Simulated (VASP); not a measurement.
Input of a VASP 6.6.1 run:

File INCAR:

```
PREC = Accurate
ENCUT = 520
EDIFF = 1E-7
ISMEAR = 0
SIGMA = 0.1
LREAL = False
LASPH = True
NELM = 80
ALGO = Normal
ISIF = 3
LWAVE = False
LCHARG = False
METAGGA = R2SCAN
LMIXTAU = True
LUSE_VDW = True
IVDW_NL = 2
BPARAM = 11.95
CPARAM = 0.0093
IBRION = 2
NSW = 80
EDIFFG = -0.002
```

Contents of KPOINTS:

```
Automatic mesh
0
Gamma
  10 12 12
```

File POSCAR:

```
LaNiC2
1.0
    3.9968026200      0.0000000000      0.0000000000
    0.0000000000      2.2694031300      3.0597332000
    0.0000000000     -2.2694031300      3.0597332000
La Ni C
1 1 2
Direct
    0.0000000000      0.0005396900      0.0005396900
    0.5000000000      0.6115784400      0.6115784400
    0.5000000000      0.4510784200      0.1518024500
    0.5000000000      0.1518024500      0.4510784200
```

Potentials or basis: VASP PAW PBE potentials, release 64 (La, Ni, C).

Launch:

```console
$ cat potpaw_PBE.64/La/POTCAR potpaw_PBE.64/Ni/POTCAR potpaw_PBE.64/C/POTCAR > POTCAR
$ mpirun -np 1 vasp_std > vasp.out
```

What does it give for the relaxed cell?

a = 3.984 Å, b = 3.804 Å, c = 3.804 Å, α = 73.17°, β = 90.00°, γ = 90.00°.

Estimate the space group after relaxing (to 0.05 Å).

Amm2 (No. 38).

Final structure:
```
La Ni C
1.0
     3.98390    0.00000    0.00000
     0.00000    2.26705    3.05451
     0.00000   -2.26705    3.05451
La Ni C
1 1 2
Direct
  0.00000 0.00035 0.00035
  0.50000 0.61141 0.61141
  0.50000 0.45153 0.15171
  0.50000 0.15171 0.45153
```

 The run has no spin-orbit coupling, so splittings on La are missing.

The VASP run behind this (4 atoms in its input) needed 64 min (wall time) on one MPI rank of Intel Xeon 6975P-C (Granite Rapids). The host was shared, so the time is rough.
